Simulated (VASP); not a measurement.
# Zr4C4O in VASP: single point with PBEsol

Aim: the single point of Zr4C4O with PBEsol.

All numbers are computed with VASP 6.6.1; they aren't measurements. Logs are shortened: lines on timing, memory, paths and dates and some standing lists are left out, and cuts for length are marked.

## 1. The cell of the first run

The cell holds a slab with vacuum, 9 atoms: a = 3.302 Å, b = 3.302 Å, c = 26.004 Å, α = 90.00°, β = 90.00°, γ = 90.00°.

## 2. Single point, PBEsol

Input file INCAR:

```
SYSTEM = Zr4C4O
PREC = Accurate
ENCUT = 520
EDIFF = 1E-7
ISMEAR = 0
SIGMA = 0.1
LREAL = .FALSE.
LASPH = .TRUE.
NELM = 100
ALGO = Normal
ISIF = 2
LWAVE = .FALSE.
LCHARG = .TRUE.
LDIPOL = .TRUE.
IDIPOL = 3
DIPOL = 0.5 0.5 0.480
GGA = PS
LELF = .TRUE.
LVHAR = .TRUE.
LVACPOTAV = .TRUE.
NBANDS = 45
```

Input file KPOINTS:

```
Automatic mesh
0
G
  9 9 1
  0 0 0
```

Input file POSCAR:

```
Zr4C4O
1.0
    3.3015289951      0.0000000000      0.0000000000
    0.0000000000      3.3015289951      0.0000000000
    0.0000000000      0.0000000000     26.0036006222
Zr C O
4 4 1
Direct
    0.0000000000      0.0000000000      0.3268778091
    0.5000000000      0.5000000000      0.4166551279
    0.0004553242     -0.0004553242      0.5055530987
    0.5095096848      0.4904903152      0.5937024872
    0.5000000000      0.5000000000      0.3268778091
    0.0000000000      0.0000000000      0.4166551279
    0.5016216644      0.4983783356      0.5063756126
    0.0166742262     -0.0166742262      0.5918318651
    0.8892807579      0.1107192421      0.6397290868
```

Potentials or basis: VASP PAW PBE potentials, release 64 (Zr_sv, C, O).

Command:

```sh
cat potpaw_PBE.64/Zr_sv/POTCAR potpaw_PBE.64/C/POTCAR potpaw_PBE.64/O/POTCAR > POTCAR
mpirun -np 1 vasp_std > vasp.out
```

OUTCAR:

```text
SYSTEM = Zr4C4O
   PREC = Accurate
   ENCUT = 520
   EDIFF = 1E-7
   ISMEAR = 0
   LREAL = .FALSE.
   LASPH = .TRUE.
   NELM = 100
   ISIF = 2
   GGA = PS

 ion  position               nearest neighbor table
   1  0.000  0.000  0.327-   5 2.33   5 2.33   5 2.33   5 2.33   6 2.33   2 3.30   2 3.30   2 3.30
                             2 3.30
   2  0.500  0.500  0.417-   7 2.33   6 2.33   6 2.33   6 2.33   6 2.33   5 2.33   3 3.28   3 3.29
                             3 3.29   3 3.29   1 3.30   1 3.30   1 3.30   1 3.30
   3  0.000  1.000  0.506-   8 2.24   6 2.31   7 2.33   7 2.33   7 2.33   7 2.34   4 3.24   4 3.27
                             4 3.27   2 3.28   2 3.29   2 3.29   2 3.29   4 3.30
   4  0.510  0.490  0.594-   9 2.14   7 2.27   8 2.30   8 2.34   8 2.34   8 2.37   9 2.68   9 2.68
                             3 3.24   3 3.27   3 3.27   3 3.30
   5  0.500  0.500  0.327-   1 2.33   1 2.33   1 2.33   1 2.33   2 2.33
   6  0.000  0.000  0.417-   3 2.31   2 2.33   2 2.33   2 2.33   2 2.33   1 2.33
   7  0.502  0.498  0.506-   4 2.27   3 2.33   2 2.33   3 2.33   3 2.33   3 2.34
   8  0.017  0.983  0.592-   9 1.38   3 2.24   4 2.30   4 2.34   4 2.34   4 2.37
   9  0.889  0.111  0.640-   8 1.38   4 2.14   4 2.68   4 2.68

  LATTYP: Found a simple tetragonal cell.
 ALAT       =     3.3015289951
 C/A-ratio  =     7.8762296684

  Lattice vectors:

 A1 = (   3.3015289951,   0.0000000000,   0.0000000000)
 A2 = (   0.0000000000,   3.3015289951,   0.0000000000)
 A3 = (   0.0000000000,   0.0000000000,  26.0036006222)

Analysis of symmetry for initial positions (statically):
=====================================================================
 Subroutine PRICEL returns:
 Original cell was already a primitive cell.

 Routine SETGRP: Setting up the symmetry group for a
 simple tetragonal supercell.

 Subroutine GETGRP returns: Found  2 space group operations
 (whereof  2 operations were pure point group operations)
 out of a pool of 16 trial point group operations.

The static configuration has the point symmetry C_1h.

Analysis of symmetry for dynamics (positions and initial velocities):
=====================================================================
 Subroutine PRICEL returns:
 Original cell was already a primitive cell.

 Routine SETGRP: Setting up the symmetry group for a
 simple tetragonal supercell.

 Subroutine GETGRP returns: Found  2 space group operations
 (whereof  2 operations were pure point group operations)
 out of a pool of 16 trial point group operations.

The dynamic configuration has the point symmetry C_1h.

 Subroutine INISYM returns: Found  2 space group operations
[... 125 lines left out ...]
   ISMEAR =     0;   SIGMA  =   0.10  broadening in eV -4-tet -1-fermi 0-gaus
   EFERMI_NEDOS =   21; number of points for ismear=-14 and -15
   IALGO  =     38    algorithm
   IMIX   =      4    mixing-type and parameters
     AMIX     =   0.40;   BMIX     =  1.00
     AMIX_MAG =   1.60;   BMIX_MAG =  1.00
  volume/ion in A,a.u.               =      31.49       212.53
  Fermi-wavevector in a.u.,A,eV,Ry     =   1.027116  1.940968 14.353708  1.054968
  Thomas-Fermi vector in A             =   2.161044
   LORBIT       =      0    0 simple, 1 ext, 2 COOP (PROOUT), +10 PAW based schemes
   GGA     = PS    functional components
   LHFCALC =     F    Hartree Fock is set to
   AEXX    =    0.0000 exact exchange contribution
   IVDW    =     0    specifies the selected vdW correction
   LEPSILON=     F    determine dielectric tensor
   LRPA    =     F    only Hartree local field effects (RPA)
 non-spin polarized calculation
 Gauss-broadening in eV      SIGMA  =   0.10
  energy-cutoff  :      520.00
  volume of cell :      283.44
 maximum number of plane-waves:      7710
 NGX is ok and might be reduce to    28
   NGX = 13   NGY = 13   NGZ = 97

 dipolmoment           0.000000      0.000000     -0.068840 electrons x Angstroem

 number of electron      69.9999999 magnetization

 dipolmoment           0.000000      0.000000      0.049975 electrons x Angstroem

 Free energy of the ion-electron system (eV)
  ---------------------------------------------------
  ext. energy  EPLUGINS =         0.00000000
  ---------------------------------------------------
  free energy    TOTEN  =       -87.85744734 eV

  energy without entropy =      -87.85565788  energy(sigma->0) =      -87.85655261

 E-fermi :   1.2886     XC(G=0):  -5.3123

 val. band max:        1.2383426955   @ k =   0.0000   0.0000   0.0000
 cond. band min:       1.3932255245   @ k =   0.1111   0.0000   0.0000
 fundamental gap:      0.1548828290
 Fermi energy:         1.2885884780

 k-point     1 :       0.0000    0.0000    0.0000
  band No.  band energies     occupation
      1     -47.7058      2.00000
      2     -46.9307      2.00000
      3     -46.8347      2.00000
      4     -46.6567      2.00000
      5     -26.0316      2.00000
      6     -25.7435      2.00000
[... 1141 lines left out ...]
     44       5.8060      0.00000
     45       6.2760      0.00000

 [... further k-points ...]

------------------------ aborting loop because EDIFF is reached ----------------------------------------

  FORCE on cell =-STRESS in cart. coord.  units (eV):
  Direction    XX          YY          ZZ          XY          YZ          ZX
  --------------------------------------------------------------------------------------
  -------------------------------------------------------------------------------------
  Total       -1.7803102     -1.7803102     -1.3999238     -1.0790607     -0.0050285      0.0050285
  in kB      -10.0633493    -10.0633493     -7.9131838     -6.0994790     -0.0284238      0.0284240
  external PRESSURE =      -9.3466275 kB  Pullay stress =       0.0000000 kB

 VOLUME and BASIS-vectors are now :
 -----------------------------------------------------------------------------
  energy-cutoff  :      520.00
  volume of cell :      283.44
      direct lattice vectors                 reciprocal lattice vectors
     3.301528995  0.000000000  0.000000000     0.302889964  0.000000000  0.000000000
     0.000000000  3.301528995  0.000000000     0.000000000  0.302889964  0.000000000
     0.000000000  0.000000000 26.003600622     0.000000000  0.000000000  0.038456213

 POSITION                                       TOTAL-FORCE (eV/Angst)
 -----------------------------------------------------------------------------------
      0.00000      0.00000      8.50000        -0.068817      0.068817      1.101499
      1.65076      1.65076     10.83453         0.104829     -0.104829     -0.050117
      0.00150      3.30003     13.14620        -0.001753      0.001753     -0.014846
      1.68216      1.61937     15.43840        -0.018223      0.018223      0.011355
      1.65076      1.65076      8.50000         0.037728     -0.037728     -0.341055
      0.00000      0.00000     10.83453        -0.073438      0.073438     -0.740938
      1.65612      1.64541     13.16759        -0.000820      0.000820      0.005736
      0.05505      3.24648     15.38976         0.076612     -0.076612     -0.209543
      2.93599      0.36554     16.63526        -0.056119      0.056119      0.237910
 -----------------------------------------------------------------------------------
    total drift:                                0.000310     -0.000310     -0.000466

  FREE ENERGIE OF THE ION-ELECTRON SYSTEM (eV)
  ---------------------------------------------------
  free  energy   TOTEN  =       -87.8574473401 eV

  energy  without entropy=      -87.8556578806  energy(sigma->0) =      -87.85655261

 vacuum level on the upper side and lower side of the slab         5.778         4.948
```

OSZICAR:

```text
N       E                     dE             d eps       ncg     rms          rms(c)
DAV:   1     0.727369198271E+03    0.72737E+03   -0.35652E+04  2466   0.139E+03
DAV:   2    -0.263742259715E+02   -0.75374E+03   -0.73651E+03  2778   0.409E+02
DAV:   3    -0.947887694448E+02   -0.68415E+02   -0.67469E+02  3139   0.106E+02
[... 23 lines left out ...]
DAV:  27    -0.878574465604E+02   -0.11695E-05   -0.58558E-08  1951   0.512E-04    0.127E-04
DAV:  28    -0.878574469462E+02   -0.38574E-06   -0.13928E-08  1908   0.278E-04    0.684E-05
DAV:  29    -0.878574471390E+02   -0.19277E-06   -0.31384E-09  1780   0.184E-04    0.462E-05
DAV:  30    -0.878574472912E+02   -0.15221E-06   -0.21432E-09  1783   0.122E-04    0.236E-05
DAV:  31    -0.878574473401E+02   -0.48902E-07   -0.65954E-10  1644   0.768E-05
   1 F= -.87857447E+02 E0= -.87856553E+02  d E =-.178946E-02
```

Wall time 12 min (1 thread of Intel Xeon Platinum 8259CL at 2.50GHz (Skylake/Cascade Lake), shared host); peak memory 0.53 GiB.

What came out:

| Item | Value |
| --- | --- |
| Free energy | -87.8574 eV |
| Largest force | 1.106 eV/Å |
| Band gap on the k mesh | 0.15 eV (least direct gap 0.20 eV) |

Forces on the atoms (eV/Å):
```
Zr  -0.069  0.069  1.101
Zr   0.105 -0.105 -0.050
Zr  -0.002  0.002 -0.015
Zr  -0.018  0.018  0.011
C    0.038 -0.038 -0.341
C   -0.073  0.073 -0.741
C   -0.001  0.001  0.006
C    0.077 -0.077 -0.210
O   -0.056  0.056  0.238
```

Caveat: semilocal functionals underestimate gaps, and a narrow one can read as zero; the PAW data sets were made with another functional, which shifts forces and pressure a little.
